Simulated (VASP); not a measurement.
# LaMg2 (Fd-3m) in VASP: notebook

The runs below take LaMg2 through single point, with r2SCAN.

All numbers are computed with VASP 6.6.1; they aren't measurements. Logs are shortened: lines on timing, memory, paths and dates and some standing lists are left out, and cuts for length are marked.

### Step 1. The cell of the first run

The structure is cubic, space group Fd-3m (No. 227). Conventional cell: a = 8.802 Å, b = 8.802 Å, c = 8.802 Å, α = 90.00°, β = 90.00°, γ = 90.00°. Within 4.8 Å of La (site symmetry -43m) lie 12 Mg at 3.65 Å and 4 La at 3.81 Å. Mg (site symmetry -3m) has 6 Mg at 3.11 Å and 6 La at 3.65 Å within 4.1 Å.

### Step 2. Single point, r2SCAN

The input, POSCAR:

```
LaMg2
1.0
    0.0000000000      4.4012302429      4.4012302429
    4.4012302429      0.0000000000      4.4012302429
    4.4012302429      4.4012302429      0.0000000000
La Mg
2 4
Direct
    0.7500000000      0.7500000000      0.7500000000
    0.5000000000      0.5000000000      0.5000000000
    0.1250000000      0.1250000000      0.1250000000
    0.6250000000      0.1250000000      0.1250000000
    0.1250000000      0.1250000000      0.6250000000
    0.1250000000      0.6250000000      0.1250000000
```

The input, INCAR.step1:

```
SYSTEM = LaMg2
ALGO     = Normal         ! electronic algorithm
EDIFF    = 1E-4           ! SCF threshold, eV
ENCUT    = 520            ! plane-wave cutoff, eV
GGA      = PE             ! functional
ISMEAR   = -1             ! smearing method
LASPH    = .True.         ! aspherical terms in the spheres
LCHARG   = .False.        ! write CHGCAR
LREAL    = .False.        ! projectors in reciprocal space
LWAVE    = .True.         ! write WAVECAR
NBANDS   = 24             ! bands
NELM     = 80             ! most SCF steps
PREC     = Accurate       ! precision mode
SIGMA    = 0.1            ! smearing width, eV
```

The input, INCAR.step2:

```
SYSTEM = LaMg2
ALGO     = Normal         ! electronic algorithm
EDIFF    = 1E-7           ! SCF threshold, eV
ENCUT    = 520            ! plane-wave cutoff, eV
ISIF     = 2              ! what is computed and relaxed
ISMEAR   = -1             ! smearing method
ISTART   = 1            
LASPH    = .True.         ! aspherical terms in the spheres
LCHARG   = .False.        ! write CHGCAR
LMIXTAU  = .True.       
LREAL    = .False.        ! projectors in reciprocal space
LWAVE    = .False.        ! write WAVECAR
METAGGA  = R2SCAN         ! meta-GGA
NBANDS   = 24             ! bands
NELM     = 80             ! most SCF steps
PREC     = Accurate       ! precision mode
SIGMA    = 0.1            ! smearing width, eV
```

The input, KPOINTS:

```
k-points
0
Gamma
  6 6 6
  0 0 0
```

Potentials or basis: VASP PAW PBE potentials, release 64 (La, Mg).

Command:

```bash
cat potpaw_PBE.64/La/POTCAR potpaw_PBE.64/Mg/POTCAR > POTCAR
cp INCAR.step1 INCAR
mpirun -np 1 vasp_std > vasp.out
cp INCAR.step2 INCAR
mpirun -np 1 vasp_std > vasp.out
```

OUTCAR:

```text
SYSTEM = LaMg2
   EDIFF = 1E-7
   ENCUT = 520
   ISIF = 2
   ISMEAR = -1
   ISTART = 1
   LASPH = .True.
   LREAL = .False.
   METAGGA = R2SCAN
   NELM = 80
   PREC = Accurate

 ion  position               nearest neighbor table
   1  0.750  0.750  0.750-   3 3.65   4 3.65   6 3.65   3 3.65   4 3.65   5 3.65   3 3.65   5 3.65
                             6 3.65   4 3.65   5 3.65   6 3.65
   2  0.500  0.500  0.500-   3 3.65   5 3.65   6 3.65   3 3.65   4 3.65   5 3.65   3 3.65   4 3.65
                             6 3.65   4 3.65   5 3.65   6 3.65
   3  0.125  0.125  0.125-   4 3.11   5 3.11   6 3.11   5 3.11   6 3.11   4 3.11   2 3.65   1 3.65
                             2 3.65   1 3.65   2 3.65   1 3.65
   4  0.625  0.125  0.125-   3 3.11   5 3.11   6 3.11   3 3.11   5 3.11   6 3.11   1 3.65   2 3.65
                             1 3.65   2 3.65   1 3.65   2 3.65
   5  0.125  0.125  0.625-   3 3.11   3 3.11   4 3.11   6 3.11   6 3.11   4 3.11   2 3.65   1 3.65
                             2 3.65   1 3.65   1 3.65   2 3.65
   6  0.125  0.625  0.125-   3 3.11   5 3.11   3 3.11   4 3.11   5 3.11   4 3.11   2 3.65   1 3.65
                             2 3.65   1 3.65   1 3.65   2 3.65

  LATTYP: Found a face centered cubic cell.
 ALAT       =     8.8024604858

  Lattice vectors:

 A1 = (   0.0000000000,   4.4012302429,   4.4012302429)
 A2 = (   4.4012302429,   0.0000000000,   4.4012302429)
 A3 = (   4.4012302429,   4.4012302429,   0.0000000000)

Analysis of symmetry for initial positions (statically):
=====================================================================
 Subroutine PRICEL returns:
 Original cell was already a primitive cell.

 Routine SETGRP: Setting up the symmetry group for a
 face centered cubic supercell.

 Subroutine GETGRP returns: Found 48 space group operations
 (whereof 24 operations were pure point group operations)
 out of a pool of 48 trial point group operations.

The static configuration has the point symmetry T_d .
 The point group associated with its full space group is O_h .

Analysis of symmetry for dynamics (positions and initial velocities):
=====================================================================
 Subroutine PRICEL returns:
 Original cell was already a primitive cell.

 Routine SETGRP: Setting up the symmetry group for a
 face centered cubic supercell.

 Subroutine GETGRP returns: Found 48 space group operations
 (whereof 24 operations were pure point group operations)
 out of a pool of 48 trial point group operations.

The dynamic configuration has the point symmetry T_d .
 The point group associated with its full space group is O_h .

 Subroutine INISYM returns: Found 48 space group operations
 (whereof 24 operations are pure point group operations),
 and found     1 'primitive' translations

----------------------------------------------------------------------------------------

                                     Primitive cell

  volume of cell :     170.5109

  direct lattice vectors                    reciprocal lattice vectors
     0.000000000  4.401230243  4.401230243    -0.113604600  0.113604600  0.113604600
     4.401230243  0.000000000  4.401230243     0.113604600 -0.113604600  0.113604600
     4.401230243  4.401230243  0.000000000     0.113604600  0.113604600 -0.113604600

  length of vectors
     6.224279501  6.224279501  6.224279501     0.196768939  0.196768939  0.196768939

  position of ions in fractional coordinates (direct lattice)
     0.750000000  0.750000000  0.750000000
     0.500000000  0.500000000  0.500000000
     0.125000000  0.125000000  0.125000000
     0.625000000  0.125000000  0.125000000
     0.125000000  0.125000000  0.625000000
     0.125000000  0.625000000  0.125000000

  ion indices of the primitive-cell ions
   primitive index   ion index
                 1           1
                 2           2
                 3           3
                 4           4
                 5           5
                 6           6

----------------------------------------------------------------------------------------

 KPOINTS: k-points

Automatic generation of k-mesh.
 Grid dimensions read from file:
 generate k-points for:    6    6    6

 Generating k-lattice:

  Cartesian coordinates                     Fractional coordinates (reciprocal lattice)
    -0.018934100  0.018934100  0.018934100     0.166666667  0.000000000  0.000000000
     0.018934100 -0.018934100  0.018934100     0.000000000  0.166666667  0.000000000
     0.018934100  0.018934100 -0.018934100     0.000000000  0.000000000  0.166666667

  Length of vectors
     0.032794823  0.032794823  0.032794823

  Shift w.r.t. Gamma in fractional coordinates (k-lattice)
     0.000000000  0.000000000  0.000000000

 Subroutine IBZKPT returns following result:
 ===========================================

 Found     16 irreducible k-points:

 Following reciprocal coordinates:
            Coordinates               Weight
  0.000000  0.000000  0.000000      1.000000
  0.166667  0.000000  0.000000      8.000000
  0.333333  0.000000  0.000000      8.000000
  0.500000  0.000000  0.000000      4.000000
  0.166667  0.166667  0.000000      6.000000
  0.333333  0.166667  0.000000     24.000000
[... 8 lines left out ...]
 -0.333333  0.333333  0.166667     24.000000
 -0.333333  0.500000  0.166667     12.000000
   k-points           NKPTS =     16   k-points in BZ     NKDIM =     16   number of bands    NBANDS=     24
   number of dos      NEDOS =    301   number of ions     NIONS =      6
   total plane-waves  NPLWV = 110592
   dimension x,y,z NGX =    48 NGY =   48 NGZ =   48
   dimension x,y,z NGXF=    96 NGYF=   96 NGZF=   96
   ions per type =               2   4
   NGX,Y,Z   is equivalent  to a cutoff of  12.82, 12.82, 12.82 a.u.
   NGXF,Y,Z  is equivalent  to a cutoff of  25.64, 25.64, 25.64 a.u.
 SYSTEM =  LaMg2
   PREC   = accura    normal or accurate (medium, high low for compatibility)
   ISTART =      1    job   : 0-new  1-cont  2-samecut
   ICHARG =      0    charge: 1-file 2-atom 10-const
   ISPIN  =      1    spin polarized calculation?
   LNONCOLLINEAR =      F non collinear calculations
   LSORBIT =      F    spin-orbit coupling
   LASPH  =      T    aspherical Exc in radial PAW
   ENCUT  =  520.0 eV  38.22 Ry    6.18 a.u.  11.57 11.57 11.57*2*pi/ulx,y,z
   NELM   =     80;   NELMIN=  2; NELMDL=  0     # of ELM steps
   EDIFF  = 0.1E-06   stopping-criterion for ELM
   LREAL  =      F    real-space projection
   EDIFFG = 0.1E-05   stopping-criterion for IOM
   NSW    =      0    number of steps for IOM
   IBRION =     -1    ionic relax: 0-MD 1-quasi-New 2-CG
   NFREE  =      0    steps in history (QN), initial steepest desc. (CG)
   ISIF   =      2    stress and relaxation
   ISYM   =      2    0-nonsym 1-usesym 2-fastsym
   POTIM  = 0.5000    time-step for ionic-motion
   TEBEG  =    0.0;   TEEND  =   0.0 temperature during run
   PSTRESS=    0.0 pullay stress
   NELECT =      30.0000    total number of electrons
   NUPDOWN=      -1.0000    fix difference up-down
   EMIN   =  10.00;   EMAX   =-10.00  energy-range for DOS
   EFERMI =   0.00;   METHOD = LEGACY
   ISMEAR =    -1;   SIGMA  =   0.10  broadening in eV -4-tet -1-fermi 0-gaus
   EFERMI_NEDOS =   21; number of points for ismear=-14 and -15
   IALGO  =     38    algorithm
   IMIX   =      4    mixing-type and parameters
     AMIX     =   0.40;   BMIX     =  1.00
     AMIX_MAG =   1.60;   BMIX_MAG =  1.00
  volume/ion in A,a.u.               =      28.42       191.78
  Fermi-wavevector in a.u.,A,eV,Ry     =   0.917342  1.733525 11.449519  0.841516
  Thomas-Fermi vector in A             =   2.042300
   LORBIT       =      0    0 simple, 1 ext, 2 COOP (PROOUT), +10 PAW based schemes
   METAGGA = R2SCAN    functional components
   LHFCALC =     F    Hartree Fock is set to
   AEXX    =    0.0000 exact exchange contribution
   IVDW    =     0    specifies the selected vdW correction
   LEPSILON=     F    determine dielectric tensor
   LRPA    =     F    only Hartree local field effects (RPA)
 non-spin polarized calculation
  energy-cutoff  :      520.00
  volume of cell :      170.51
 maximum number of plane-waves:      4621
 NGX is ok and might be reduce to    48
   NGX = 23   NGY = 23   NGZ = 23

 number of electron      30.0000001 magnetization

 Free energy of the ion-electron system (eV)
  ---------------------------------------------------
  ext. energy  EPLUGINS =         0.00000000
  ---------------------------------------------------
  free energy    TOTEN  =       -77.08493661 eV

  energy without entropy =      -76.92419127  energy(sigma->0) =      -77.00456394

 E-fermi :   4.7115     XC(G=0):  -9.4559

 val. band max:        4.7058172064   @ k =   0.5000   0.3333   0.0000
 cond. band min:       4.7302876766   @ k =   0.5000   0.1667   0.0000
 fundamental gap:      0.0244704702
 Fermi energy:         4.7114624823

 k-point     1 :       0.0000    0.0000    0.0000
  band No.  band energies     occupation
      1     -29.5692      2.00000
      2     -29.4602      2.00000
      3     -12.9403      2.00000
      4     -12.9403      2.00000
      5     -12.9403      2.00000
      6     -12.6309      2.00000
[... 16 lines left out ...]
     23       6.5319      0.00000
     24       6.5319      0.00000

 k-point     2 :       0.1667    0.0000    0.0000
  band No.  band energies     occupation
      1     -29.5638      2.00000
      2     -29.4656      2.00000
      3     -12.9519      2.00000
      4     -12.9519      2.00000
      5     -12.9440      2.00000
      6     -12.6310      2.00000
[... 16 lines left out ...]
     23       6.5378      0.00000
     24       6.5765      0.00000
[... 349 lines left out ...]
     23       6.5920      0.00000
     24       6.6338      0.00000

 k-point    16 :      -0.3333    0.5000    0.1667
  band No.  band energies     occupation
      1     -29.5148      2.00000
      2     -29.5148      2.00000
      3     -13.0282      2.00000
      4     -13.0282      2.00000
      5     -12.7918      2.00000
      6     -12.7918      2.00000
[... 16 lines left out ...]
     23       6.5679      0.00000
     24       6.5679      0.00000

------------------------ aborting loop because EDIFF is reached ----------------------------------------

  FORCE on cell =-STRESS in cart. coord.  units (eV):
  Direction    XX          YY          ZZ          XY          YZ          ZX
  --------------------------------------------------------------------------------------
  -------------------------------------------------------------------------------------
  Total       -0.1860216     -0.1860216     -0.1860216     -0.0000000     -0.0000000     -0.0000000
  in kB       -1.7479201     -1.7479201     -1.7479201     -0.0000000     -0.0000000     -0.0000000
  external PRESSURE =      -1.7479201 kB  Pullay stress =       0.0000000 kB

 VOLUME and BASIS-vectors are now :
 -----------------------------------------------------------------------------
  energy-cutoff  :      520.00
  volume of cell :      170.51
      direct lattice vectors                 reciprocal lattice vectors
     0.000000000  4.401230243  4.401230243    -0.113604600  0.113604600  0.113604600
     4.401230243  0.000000000  4.401230243     0.113604600 -0.113604600  0.113604600
     4.401230243  4.401230243  0.000000000     0.113604600  0.113604600 -0.113604600

 POSITION                                       TOTAL-FORCE (eV/Angst)
 -----------------------------------------------------------------------------------
      6.60185      6.60185      6.60185        -0.000000      0.000000      0.000000
      4.40123      4.40123      4.40123         0.000000     -0.000000     -0.000000
      1.10031      1.10031      1.10031        -0.000000     -0.000000     -0.000000
      1.10031      3.30092      3.30092        -0.000000     -0.000000     -0.000000
      3.30092      3.30092      1.10031        -0.000000     -0.000000     -0.000000
      3.30092      1.10031      3.30092        -0.000000     -0.000000     -0.000000
 -----------------------------------------------------------------------------------
    total drift:                               -0.000000     -0.000000     -0.000000

  FREE ENERGIE OF THE ION-ELECTRON SYSTEM (eV)
  ---------------------------------------------------
  free  energy   TOTEN  =       -77.0849366053 eV

  energy  without entropy=      -76.9241912750  energy(sigma->0) =      -77.00456394
```

It took 14 min on 1 thread of Oxide Virtual Turin-like, shared host; peak memory 0.37 GiB.

What came out:

- Free energy: -77.0849 eV
- Pressure: -0.2 GPa
- Band gap on the k mesh: zero (bands 15 and 16 overlap by 1.10 eV)

Caveat: the PAW data sets were made with another functional, which shifts forces and pressure a little; spin-orbit coupling is left out, which moves the levels of the heavy elements.

### Step 3. Single point, r2SCAN

This run uses another cell than the first one, of 26.71 Å³/atom.

POSCAR, as its differences from that of step 2:

```diff
@@ -2,5 +2,5 @@
 1.0
-    0.0000000000      4.4012302429      4.4012302429
-    4.4012302429      0.0000000000      4.4012302429
-    4.4012302429      4.4012302429      0.0000000000
+    0.0000000000      4.3113840100      4.3113840100
+    4.3113840100      0.0000000000      4.3113840100
+    4.3113840100      4.3113840100      0.0000000000
 La Mg
```

The input, INCAR.step1:

```
  ALGO = Normal
  EDIFF = 1E-4
  ENCUT = 520
  GGA = PE
  ISMEAR = -1
  LASPH = T
  LCHARG = F
  LREAL = F
  LWAVE = T
  NBANDS = 24
  NELM = 80
  PREC = Accurate
  SIGMA = 0.1
```

The input, INCAR.step2:

```
  ALGO = Normal
  EDIFF = 1E-6
  ENCUT = 520
  ISIF = 2
  ISMEAR = -1
  ISTART = 1
  LASPH = T
  LCHARG = F
  LMIXTAU = T
  LREAL = F
  LWAVE = F
  METAGGA = R2SCAN
  NBANDS = 24
  NELM = 80
  PREC = Accurate
  SIGMA = 0.1
```

The input, KPOINTS:

```
k-points
0
Gamma
  7 7 7
```

Potentials or basis: VASP PAW PBE potentials, release 64 (La, Mg).

Command:

```bash
cat potpaw_PBE.64/La/POTCAR potpaw_PBE.64/Mg/POTCAR > POTCAR
cp INCAR.step1 INCAR
mpirun -np 1 vasp_std > vasp.out
cp INCAR.step2 INCAR
mpirun -np 1 vasp_std > vasp.out
```

It took 17 min on 1 thread of Oxide Virtual Turin-like, shared host; peak memory 0.38 GiB.

Results (log left out):

- Free energy: -77.0154 eV
- Pressure: 2.3 GPa
- Band gap on the k mesh: zero (bands 15 and 16 overlap by 0.99 eV)

Levels at points of the mesh, in eV from the Fermi level:
```csv
k point,band 12,band 13,band 14,band 15,band 16,band 17,band 18,band 19
"(0.00, 0.00, 0.00)",-1.07,-0.88,-0.88,-0.88,-0.71,-0.71,-0.71,1.62
```

Caveat: the PAW data sets were made with another functional, which shifts forces and pressure a little; spin-orbit coupling is left out, which moves the levels of the heavy elements.

### Step 4. Single point, r2SCAN

This run uses another cell than the first one, of 27.28 Å³/atom.

POSCAR, as its differences from that of step 3:

```diff
@@ -2,5 +2,5 @@
 1.0
-    0.0000000000      4.3113840100      4.3113840100
-    4.3113840100      0.0000000000      4.3113840100
-    4.3113840100      4.3113840100      0.0000000000
+    0.0000000000      4.3417468700      4.3417468700
+    4.3417468700      0.0000000000      4.3417468700
+    4.3417468700      4.3417468700      0.0000000000
 La Mg
```

The input, INCAR.step1:

```
PREC = Accurate
ENCUT = 520
ISMEAR = -1
SIGMA = 0.1
LREAL = False
LASPH = True
NELM = 100
NBANDS = 24
GGA = PE
ALGO = Normal
EDIFF = 1E-4
LWAVE = True
LCHARG = False
```

The input, INCAR.step2:

```
PREC = Accurate
ENCUT = 520
EDIFF = 1E-6
ISMEAR = -1
SIGMA = 0.1
LREAL = False
LASPH = True
NELM = 100
ALGO = Normal
ISIF = 2
LWAVE = False
LCHARG = False
METAGGA = R2SCAN
LMIXTAU = True
NBANDS = 24
ISTART = 1
```

The input, KPOINTS:

```
regular mesh
0
Gamma
  7 7 7
```

Command:

```bash
cat potpaw_PBE.64/La/POTCAR potpaw_PBE.64/Mg/POTCAR > POTCAR
cp INCAR.step1 INCAR
mpirun -np 1 vasp_std > vasp.out
cp INCAR.step2 INCAR
mpirun -np 1 vasp_std > vasp.out
```

It took 13 min on 1 thread of Oxide Virtual Turin-like, shared host; peak memory 0.37 GiB.

Results (log left out):

```
Free energy            : -77.0556 eV
Pressure               : 1.4 GPa
Band gap on the k mesh : zero (bands 15 and 16 overlap by 0.98 eV)
```

Levels at points of the mesh, in eV from the Fermi level:
| k point | band 13 | band 14 | band 15 | band 16 | band 17 | band 18 |
| --- | --- | --- | --- | --- | --- | --- |
| (0.00, 0.00, 0.00) | -0.87 | -0.87 | -0.87 | -0.72 | -0.72 | -0.72 |

Caveat: the PAW data sets were made with another functional, which shifts forces and pressure a little; spin-orbit coupling is left out, which moves the levels of the heavy elements.

### Step 5. Single point, r2SCAN

This run uses another cell than the first one, of 27.85 Å³/atom.

POSCAR, as its differences from that of step 4:

```diff
@@ -2,5 +2,5 @@
 1.0
-    0.0000000000      4.3417468700      4.3417468700
-    4.3417468700      0.0000000000      4.3417468700
-    4.3417468700      4.3417468700      0.0000000000
+    0.0000000000      4.3716908900      4.3716908900
+    4.3716908900      0.0000000000      4.3716908900
+    4.3716908900      4.3716908900      0.0000000000
 La Mg
```

The input, INCAR.step1:

```
  PREC = Accurate
  ENCUT = 520
  ISMEAR = -1
  SIGMA = 0.1
  LREAL = F
  LASPH = T
  NELM = 80
  NBANDS = 24
  GGA = PE
  ALGO = Normal
  EDIFF = 1E-4
  LWAVE = T
  LCHARG = F
```

The input, INCAR.step2:

```
  PREC = Accurate
  ENCUT = 520
  EDIFF = 1E-6
  ISMEAR = -1
  SIGMA = 0.1
  LREAL = F
  LASPH = T
  NELM = 80
  ALGO = Normal
  ISIF = 2
  LWAVE = F
  LCHARG = F
  METAGGA = R2SCAN
  LMIXTAU = T
  NBANDS = 24
  ISTART = 1
```

KPOINTS is that of step 4.

Command:

```bash
cat potpaw_PBE.64/La/POTCAR potpaw_PBE.64/Mg/POTCAR > POTCAR
cp INCAR.step1 INCAR
mpirun -np 1 vasp_std > vasp.out
cp INCAR.step2 INCAR
mpirun -np 1 vasp_std > vasp.out
```

It took 11 min on 1 thread of Oxide Virtual Turin-like, shared host; peak memory 0.37 GiB.

It converged, with:

| Quantity | Value |
| --- | --- |
| Free energy | -77.0770 eV |
| Pressure | 0.6 GPa |
| Band gap on the k mesh | zero (bands 15 and 16 overlap by 0.97 eV) |

Levels at points of the mesh, in eV from the Fermi level:
```
           k point  band 13  band 14  band 15  band 16  band 17  band 18
(0.00, 0.00, 0.00)    -0.86    -0.86    -0.86    -0.72    -0.72    -0.72
```

Caveat: the PAW data sets were made with another functional, which shifts forces and pressure a little; spin-orbit coupling is left out, which moves the levels of the heavy elements.

### Step 6. The runs side by side

| cell | k mesh | gap on the mesh (eV) | pressure (GPa) |
| --- | --- | --- | --- |
| a = 6.224 Å, angles 60.0°, 6 atoms | 6 × 6 × 6 | none | -0.2 |
| a = 6.097 Å, angles 60.0°, 6 atoms | 7 × 7 × 7 | none | 2.3 |
| a = 6.140 Å, angles 60.0°, 6 atoms | 7 × 7 × 7 | none | 1.4 |
| a = 6.183 Å, angles 60.0°, 6 atoms | 7 × 7 × 7 | none | 0.6 |

Alike in all rows: task single point; level r2SCAN; potentials or basis VASP PAW PBE potentials, release 64 (La, Mg); no spin polarisation; cutoff (eV) 520; smearing fermi-dirac 0.1 eV.

Caveats: the PAW data sets were made with another functional, which shifts forces and pressure a little; spin-orbit coupling is left out, which moves the levels of the heavy elements.

Total energies depend on the potentials used, so only differences within one code and one set of settings carry meaning.

The gap in the log of VASP goes by the Fermi energy; the results here count the filled bands.